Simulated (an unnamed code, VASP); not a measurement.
**InF3 (R-3c): VASP beside the unnamed code**

Wanted: the spread between two codes on one cell, functional and k mesh. The two relaxations start from unlike cells of this crystal (the structure described is the unnamed code's start), so only their ends are compared.

Program: the unnamed code. Level of theory: plane waves, with VASP 6.6.1 beside it; PBE. Results are calculated unless marked as measured.

## (1) The structure

The structure is trigonal, space group R-3c (No. 167). The conventional cell has a = 5.204 Å, b = 5.204 Å, c = 14.723 Å, α = 90.00°, β = 90.00°, γ = 120.00°. Nearest to In lie 6 F at 2.08 Å. Nearest to F lie 2 In at 2.08 Å. Farther neighbours and most contacts between anions are not listed.

## (2) the unnamed code: relaxation of cell and atoms, PBE

The unnamed code runs on its default PAW (the set named soft_2) files.

The relaxed volume is the usual yardstick between codes: in a stiff, nearly cubic crystal its relative difference is about their pressure difference at one cell divided by the bulk modulus.

The input, input.yaml:

```yaml
crystal:
  lattice:
    - [2.6021412, 1.5023469, 4.9075061]
    - [-2.6021412, 1.5023469, 4.9075061]
    - [0.0, -3.0046938, 4.9075061]
  atoms:
    - { symbol: In, position: [1.0, 1.0, 0.0] }
    - { symbol: In, position: [0.5, 0.5, 0.5] }
    - { symbol: F, position: [0.89570922, 0.25, 0.60429078] }
    - { symbol: F, position: [0.25, 0.60429078, 0.89570922] }
    - { symbol: F, position: [0.39570922, 0.10429078, 0.75] }
    - { symbol: F, position: [0.75, 0.39570922, 0.10429078] }
    - { symbol: F, position: [0.10429078, 0.75, 0.39570922] }
    - { symbol: F, position: [0.60429078, 0.89570922, 0.25] }
basis:
  ecutwfc: 420
  xc_grid: 2
hamiltonian:
  xc: pbe
kpoints:
  mp_grid: { grid: [6, 6, 6] }
scf:
  occupations: { method: fermi_dirac, width: 0.01 }
  max_iter: 150
output:
  forces: true
  stress: true
relax:
  f_tol: 0.01
  max_steps: 60
  cell: {}
checkpoint:
  write: "../pbe.run"
  compress: false
  write_wavefunctions: false
  write_every: 100000
```

Started as:

```
dft run input.yaml --threads 1 --pin off --max-ram 2355MiB --backend cpu --events-out ev --progress --plain --runs-dir out
```

Numbers of over 12 decimals in the logs are rounded to 6 here.

Log:

```text
Engine: dft, x86_64-unknown-linux-gnu
Pseudopotentials: kind: paw
Pseudopotential: In, paw, valence charge 13, recommended cutoff 420 eV (normal), In.paw
Pseudopotential: F, paw, valence charge 7, recommended cutoff 420 eV (normal), F.paw
Functional definition: PBE
  parameter kappa = 0.804
  parameter beta = 0.066725
  exchange = pbe_x(kappa = kappa, mu = beta*pi^2/3)
  correlation = pbe_c(beta = beta)
Crystal: 8 atoms, lattice volume = 115.110 Å³
Basis set: ecut = 420 eV, 2249 PW (Γ), exchange–correlation on 80×80×80 points (8 copies of the dense FFT grid, shifted against one another)
Bands: 42, of which v1, the nominal top of the filled ones, is band 34 counted from 1 (33 counted from 0)
Symmetry: 12 space group operations
Space group: R-3c (ITA 167), of the structure as read, at distance tolerance 4.9e-5 Å
k-points: 32 of 216
Non-local potential: In, projectors of the file, l = 0: 2, l = 1: 2, l = 2: 2, l = 3: 2
Non-local potential: F, projectors of the file, l = 0: 2, l = 1: 2, l = 2: 1
PAW form: soft (Blöchl's): semilocal exchange-correlation on the pseudo side does not see the compensation charge
PAW one-centre angular grid: In, 590 points (default); XC on 64 Gauss nodes
PAW one-centre angular grid: F, 110 points (default); XC on 64 Gauss nodes
Initial density: superposition of atomic densities (neutral atoms: chi_scale 0, normalization atom), corrected by the library's trained network
Initial wavefunctions: pseudopotential atomic-orbital guess
Functional: x = pbe(κ = 0.804, μ = 0.219515), c = pbe(β = 0.066725)
SCF iter   1: F=—  HF=-16049.070569 eV  |F-HF|=—  |Δ(HF+E_count)|=         —  Δρ=1.05e-3  dr2=8.41e-4  ethr=1.77e-3  ⟨swp⟩=6.0  Hψ=5342  notcnv=0
preconditioner: auto → Resta (q_TF=auto, 2.499 Å⁻¹)  ε∞=3.4  [insulator: Δε(μ)=4.300 eV  Ē_g=18.319 eV  σ=0.010 eV  W_gap=1.00  n_scr=26 (ndim 8)  ℏωp=28.5 eV  f_vac=0.174  D(μ)=0.00/eV (n_scr^D=0)  ε∞_Penn≈3.4]
SCF iter   2: F=—  HF=-16049.072503 eV  |F-HF|=—  |Δ(HF+E_count)|=   1.93e-3  Δρ=5.24e-4  dr2=1.09e-4  ethr=1.24e-6  ⟨swp⟩=2.5  Hψ=2918  notcnv=0  defer=83
SCF iter   3: F=—  HF=-16049.072681 eV  |F-HF|=—  |Δ(HF+E_count)|=   1.78e-4  Δρ=2.31e-4  dr2=3.19e-5  ethr=1.61e-7  ⟨swp⟩=2.0  Hψ=1797  notcnv=0  defer=83
SCF iter   4: F=—  HF=-16049.072764 eV  |F-HF|=—  |Δ(HF+E_count)|=   8.31e-5  Δρ=3.64e-5  dr2=1.20e-6  ethr=4.68e-8  ⟨swp⟩=2.8  Hψ=2523  notcnv=0  defer=83
SCF iter   5: F=—  HF=-16049.072765 eV  |F-HF|=—  |Δ(HF+E_count)|=   6.83e-7  Δρ=1.08e-5  dr2=1.12e-7  ethr=1.76e-9  ⟨swp⟩=2.2  Hψ=2058  notcnv=0  defer=83
SCF iter   6: F=-16049.072765 eV  HF=-16049.072765 eV  |F-HF|=8.71e-9  |Δ(HF+E_count)|=   1.30e-7  Δρ=2.50e-6  dr2=8.63e-9  ethr=1.47e-10  ⟨swp⟩=4.0  Hψ=4191  notcnv=0
SCF 1 converged in 6 iterations: F = -16049.072765 eV  dr2 = 8.63e-9
  greatest PAW one-centre occupation: 0.992 electrons in one spin orbital (limit 2), on the In atom at site 0 (counted from 0), in its partial waves of l = 2
relax step   1: F+E_penalty+E_count = -16049.07276496 eV  Δ(F+E_penalty+E_count) = +0.000e0 eV  max|allowed force component| = 1.343e-1 eV/Å  Δτ_max = 0.0000 Å  P = +4.374 GPa  Ω = 115.110 Å³  (6 SCF iters, dr2 threshold 1.00e-7 eV, accepted)
[...]
relax step  12: F+E_penalty+E_count = -16049.18604266 eV  Δ(F+E_penalty+E_count) = +2.078e-3 eV  max|allowed force component| = 4.396e-4 eV/Å  Δτ_max = 0.0086 Å  P = -0.008 GPa  Ω = 130.445 Å³  energy of the carried Pulay correction = -7.860e-3 eV  (6 SCF iters, dr2 threshold 1.11e-8 eV, accepted)
[...]
relax step  13: F+E_penalty+E_count = -16049.19462518 eV  Δ(F+E_penalty+E_count) = -8.583e-3 eV  max|allowed force component| = 1.055e-4 eV/Å  Δτ_max = 0.0000 Å  P = +0.031 GPa  Ω = 130.445 Å³  stress off target by 8.35e-2 GPa  SCF on the basis re-selected at this cell (its energy is not comparable with the rows above)  (5 SCF iters)
[...]
relax step  14: F+E_penalty+E_count = -16049.19302303 eV  Δ(F+E_penalty+E_count) = +1.602e-3 eV  max|allowed force component| = 2.778e-4 eV/Å  Δτ_max = 0.0091 Å  P = +0.005 GPa  Ω = 130.946 Å³  energy of the carried Pulay correction = -1.950e-3 eV  (6 SCF iters, dr2 threshold 1.74e-8 eV, accepted)
[...]
relax step  15: F+E_penalty+E_count = -16049.19501853 eV  Δ(F+E_penalty+E_count) = -1.996e-3 eV  max|allowed force component| = 1.943e-4 eV/Å  Δτ_max = 0.0000 Å  P = +0.013 GPa  Ω = 130.946 Å³  stress off target by 3.65e-2 GPa  SCF on the basis re-selected at this cell (its energy is not comparable with the rows above)  (5 SCF iters)
basis re-selected at this cell: Δ(F+E_penalty+E_count) = -1.996e-3 eV, ΔP = +0.008 GPa vs the last step (what re-selecting the basis moved, of the pressure what is left beyond the Pulay correction that the steps carried, after the strain that the cell walked since its last selection, with what the two solves' SCF thresholds leave and, on support functions, any second-order correction that the steps lacked; it is no m [...]
SCF converged after 5 iterations
Free energy (F): -16049.195019 eV
Harris-Foulkes:  -16049.195019 eV  (|F-HF|=1.27e-11)
Internal energy: -16049.195019 eV  (E = F + TS)
E sigma→0 (E₀):  -16049.195019 eV
Fermi energy:    2.306387 eV
--- Per-component energies (eV) ---
  E_band       = -470.173775
  E_kinetic    = 1725.392742
  E_local      = -6956.973031  (includes V_loc(G=0)·N_el)
  E_nonlocal   = 1186.456697
  E_hartree    = 2703.024078
  E_xc         = -900.806564
  E_vxc        = -801.933322  (∫ρ·V_xc dr)
  E_paw        = -9530.422021  (= ΣΔE_a)
  E_vpaw       = -1029.177552  (= ΣTr[D̂ρ^β])
  E_aug_tail   = 0.012329  (compensation charges beyond the density's cutoff)
  E_ewald      = -4275.879247
  E_smearing   = -0.000000  (= −TS)
  E_closure    = 0.000000  (closes the sum)
  Σ components = -16049.195019   (vs F -16049.195019, Δ=0.00e0)
--- Forces (eV/Å), atoms counted from 1 ---
  atom   1  In     0.00000000     0.00000000     0.00000000
  atom   2  In     0.00000000     0.00000000     0.00000000
  atom   3  F     -0.00009716    -0.00016829    -0.00000000
  atom   4  F     -0.00009716     0.00016829     0.00000000
  atom   5  F     -0.00019432     0.00000000     0.00000000
  atom   6  F      0.00009716    -0.00016829    -0.00000000
  atom   7  F      0.00009716     0.00016829     0.00000000
  atom   8  F      0.00019432    -0.00000000    -0.00000000
  max |Σ_I F_I| component: 1.73e-18 eV/Å
--- Stress (GPa, compression-positive) ---
        0.036541      -0.000000      -0.000000
       -0.000000       0.036541      -0.000000
       -0.000000      -0.000000      -0.034663
  P = ⅓ Tr σ = 0.0128 GPa (0.128 kbar)
--- Relaxed structure (11 steps of the walk, 11 accepted, 4 SCFs on fresh bases) ---
  F+E_penalty+E_count = -16049.19501853 eV   max|allowed force component| = 1.943e-4 eV/Å   (the final SCF, on the basis selected at the relaxed cell)
  cell:  # Å, volume = 130.9456 Å³
    - [2.786888, 1.609010, 4.867001]
    - [-2.786888, 1.609010, 4.867001]
    - [0, -3.218021, 4.867001]
  atoms:
    - { symbol: In, position: [1.0, 1.0, 0.0] }
    - { symbol: In, position: [0.5, 0.5, 0.5] }
    - { symbol: F, position: [0.856589, 0.250000, 0.643411] }
    - { symbol: F, position: [0.250000, 0.643411, 0.856589] }
    - { symbol: F, position: [0.356589, 0.143411, 0.750000] }
    - { symbol: F, position: [0.75, 0.356589, 0.143411] }
    - { symbol: F, position: [0.143411, 0.750000, 0.356589] }
    - { symbol: F, position: [0.643411, 0.856589, 0.25] }
```

The job ended after 1.7 min (1 thread of Intel Xeon Platinum 8259CL at 2.50GHz (Skylake/Cascade Lake), shared host; peak memory 0.49 GiB).

In the SCF lines HF is the Harris–Foulkes energy and dr2 the Hartree energy of the density residual, in eV; the loop may stop once dr2 is under the threshold and the program's other checks hold. Hψ counts applications of the Hamiltonian.

## (3) VASP: relaxation of cell and atoms, PBE

Its own start cell and the same functional, mesh and smearing now go to VASP, with its own data sets.

Lines of VASP's logs that name or quote its potential files are left out.

The input, INCAR:

```
SYSTEM = InF3
PREC = Accurate
ENCUT = 600
EDIFF = 1E-07
NELM = 120
ISMEAR = -1
SIGMA = 0.01
LREAL = .FALSE.
ALGO = Normal
GGA = PE
NBANDS = 42
LORBIT = 11
LWAVE = .FALSE.
LCHARG = .FALSE.
ISIF = 3
IBRION = 2
NSW = 80
EDIFFG = -0.005
LASPH = .TRUE.
GGA_COMPAT = .FALSE.
NELMIN = 4
EFERMI = MIDGAP
KPAR = 2
```

The input, POSCAR:

```
InF3
1.0
    2.7791534829      1.6045452449      4.8711315692
   -2.7791534829      1.6045452449      4.8711315692
    0.0000000000     -3.2090904899      4.8711315692
In F
2 6
Direct
    0.0000000000      0.0000000000      0.0000000000
    0.5000000000      0.5000000000      0.5000000000
    0.8604186650      0.2499999335      0.6395815034
    0.2499999423      0.6395815951      0.8604185645
    0.3604185734      0.1395814946      0.7500000340
    0.7500001257      0.3604184728      0.1395815034
    0.1395814030      0.7500001344      0.3604185645
    0.6395814946      0.8604185734      0.2500000340
```

The input, KPOINTS:

```
Automatic mesh
0
Gamma
6 6 6
0 0 0
```

PAW data sets: In_d and F (PBE family, release 64).

Started as:

```
mpirun -np 2 vasp_std
```

Log:

```text
[banner, memory and clock lines left out]
running    2 mpi-ranks, on    1 nodes
 distrk:  each k-point on    1 cores,    2 groups
 distr:  one band on    1 cores,    1 groups

 POSCAR found type information on POSCAR InF
 POSCAR found :  2 types and       8 ions
 LDA part: xc-table for (Slater+PW92), standard interpolation
 POSCAR, INCAR and KPOINTS ok, starting setup
 FFT: planning ... GRIDC
 FFT: planning ... GRID_SOFT
 FFT: planning ... GRID
 WAVECAR not read
 entering main loop
       N       E                     dE             d eps       ncg     rms          rms(c)
DAV:   1     0.101889818995E+04    0.10189E+04   -0.36496E+04  2704   0.216E+03
DAV:   2     0.114262839712E+03   -0.90464E+03   -0.86129E+03  3176   0.590E+02
DAV:   3    -0.322560470623E+02   -0.14652E+03   -0.14459E+03  2832   0.242E+02
DAV:   4    -0.404742405126E+02   -0.82182E+01   -0.81449E+01  3356   0.630E+01
DAV:   5    -0.407978564126E+02   -0.32362E+00   -0.32332E+00  3656   0.122E+01    0.157E+01
DAV:   6    -0.360751175336E+02    0.47227E+01   -0.17108E+01  4186   0.476E+01    0.104E+01
DAV:   7    -0.360384859981E+02    0.36632E-01   -0.99917E-01  2948   0.616E+00    0.325E+00
DAV:   8    -0.359993020654E+02    0.39184E-01   -0.74187E-02  3990   0.245E+00    0.132E+00
DAV:   9    -0.359939251279E+02    0.53769E-02   -0.35929E-02  3920   0.224E+00    0.146E-01
DAV:  10    -0.359953108040E+02   -0.13857E-02   -0.63961E-03  3478   0.620E-01    0.155E-01
DAV:  11    -0.359953596637E+02   -0.48860E-04   -0.26077E-04  4244   0.138E-01    0.703E-02
DAV:  12    -0.359953640348E+02   -0.43711E-05   -0.24988E-05  4102   0.378E-02    0.338E-02
DAV:  13    -0.359953629405E+02    0.10944E-05   -0.58835E-06  3848   0.184E-02    0.392E-03
DAV:  14    -0.359953628499E+02    0.90589E-07   -0.29063E-07  2640   0.376E-03
   1 F= -.35995363E+02 E0= -.35995363E+02  d E =-.359954E+02
[...]
2 F= -.35995406E+02 E0= -.35995406E+02  d E =-.432447E-04
[...]
3 F= -.35995411E+02 E0= -.35995411E+02  d E =-.480282E-04
[...]
4 F= -.35995428E+02 E0= -.35995428E+02  d E =-.169732E-04
[...]
5 F= -.35995477E+02 E0= -.35995477E+02  d E =-.661150E-04
[...]
6 F= -.35995567E+02 E0= -.35995567E+02  d E =-.155995E-03
 curvature:  -6.33 expect dE=-0.821E-04 dE for cont linesearch -0.748E-04
 ZBRENT: increasing intervall
 opt :  20.8983  next Energy=   -35.995723 (dE=-0.312E-03)
 bond charge predicted
       N       E                     dE             d eps       ncg     rms          rms(c)
DAV:   1    -0.359957210641E+02   -0.15421E-03   -0.95484E-01  2688   0.631E+00    0.391E-01
DAV:   2    -0.359959083198E+02   -0.18726E-03   -0.28034E-02  2708   0.114E+00    0.113E-01
DAV:   3    -0.359957571585E+02    0.15116E-03   -0.89732E-04  3988   0.356E-01    0.472E-02
DAV:   4    -0.359957072499E+02    0.49909E-04   -0.14220E-04  3794   0.207E-01    0.229E-02
DAV:   5    -0.359957098237E+02   -0.25738E-05   -0.36020E-05  3290   0.391E-02    0.207E-02
DAV:   6    -0.359957106702E+02   -0.84651E-06   -0.85832E-07  3166   0.840E-03    0.116E-02
DAV:   7    -0.359957125727E+02   -0.19024E-05   -0.12704E-06  2776   0.858E-03    0.368E-03
DAV:   8    -0.359957124403E+02    0.13236E-06   -0.88723E-08  1626   0.299E-03    0.153E-03
DAV:   9    -0.359957124970E+02   -0.56747E-07   -0.44112E-08  1752   0.396E-03
   7 F= -.35995712E+02 E0= -.35995712E+02  d E =-.301619E-03
 curvature: -13.18 expect dE=-0.171E-03 dE for cont linesearch -0.735E-04
 trial: gam= 0.00000 g(F)=  0.341E-05 g(S)=  0.954E-05 ort = 0.107E-04 (trialstep = 0.494E+01)
 search vector abs. value=  0.129E-04
 reached required accuracy - stopping structural energy minimisation
```

[end of part 1 of 2]

[Lines on the potential files, build, host, timing and source positions are cut from VASP's logs without a mark.]

[Logs are printed without paths, hosts, clocks, repeated set-up lines and the standing remarks that a program may print on its own settings, such as how far it seeks lower states.]

[Hosts, paths, dates, database ids (printed as entryN), source tags and the programs' standing remarks are cut or masked in the printed files.]

[VASP runs that did not converge can be left out without a line of their own.]
